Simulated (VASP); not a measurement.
# MnCrTe2 under changes of volume

One of the cells (22.716 Å³/atom); the others are scaled copies at fixed shape and fractional positions:

```
CELL_PARAMETERS angstrom
4.20294 0.00000 0.00000
-2.10147 3.63986 0.00000
0.00000 0.00000 5.93946
ATOMIC_POSITIONS crystal
Te 0.66667 0.33333 0.74458
Te 0.33333 0.66667 0.25542
Mn 0.00000 0.00000 0.00000
Cr 0.00000 0.00000 0.50000
```

The cell comes from a database or a generator and needn't be the stable form of this composition.

- Program: VASP 6.6.1
- Functional: PBE
- Potentials or basis: VASP PAW PBE potentials, release 64 (Te, Mn_pv, Cr_pv)
- Cutoff: 520 eV
- k mesh: 7 × 7 × 5
- Occupations: fermi-dirac, width 0.05 eV
- Spin: collinear spin, ferromagnetic start
- Starting moments: [0.0, 0.0, 4.0, 3.0] μB

```tsv
volume (Å³/atom)	energy over the lowest point (meV/atom)	pressure (GPa)	moment (μB per cell)	largest force (eV/Å)
20.934	19.06	4.4	7.13	0.010
21.379	8.77	2.9	7.23	0.031
21.825	2.58	1.6	7.32	0.041
22.716	0.00	-0.5	7.53	0.043
23.161	?	?	?	?
23.606	8.13	-2.3	7.72	0.043
```

What does the run at 23.161 Å³/atom give?

Energy over the lowest point 2.84 meV/atom; pressure -1.5 GPa; moment 7.63 μB per cell; largest force 0.043 eV/Å.

Worked out: A Birch-Murnaghan fit of order 3 (a polynomial in V^(-2/3)) to the other rows has its minimum at 22.45 Å³/atom with B0 = V·E''(V) = 52 GPa and B' = 5.9 at fixed shape and positions, which overstates the stiffness. It gives 2.92 meV/atom at 23.161 Å³/atom, against the run's 2.84, and -dE/dV = -1.5 GPa, against -1.5. A straight line through the other rows of the moment, of slope 0.222 μB per Å³/atom, gives 7.62 μB, against the run's 7.63.

Energies are extrapolated to zero smearing.

Caveats: only a ferromagnetic start was run, and an antiferromagnetic order may lie lower in energy.

Timing: 6 timed runs behind this (PBE equation of state; inputs of 4 atoms) needed 3.1 to 4.6 min of wall time each (median 3.6 min), on one MPI rank of AMD EPYC 7R43 (Zen 3). Launch command: `mpirun -np 1 vasp_std > vasp.out`. The hosts were shared with other jobs, which can slow a run.
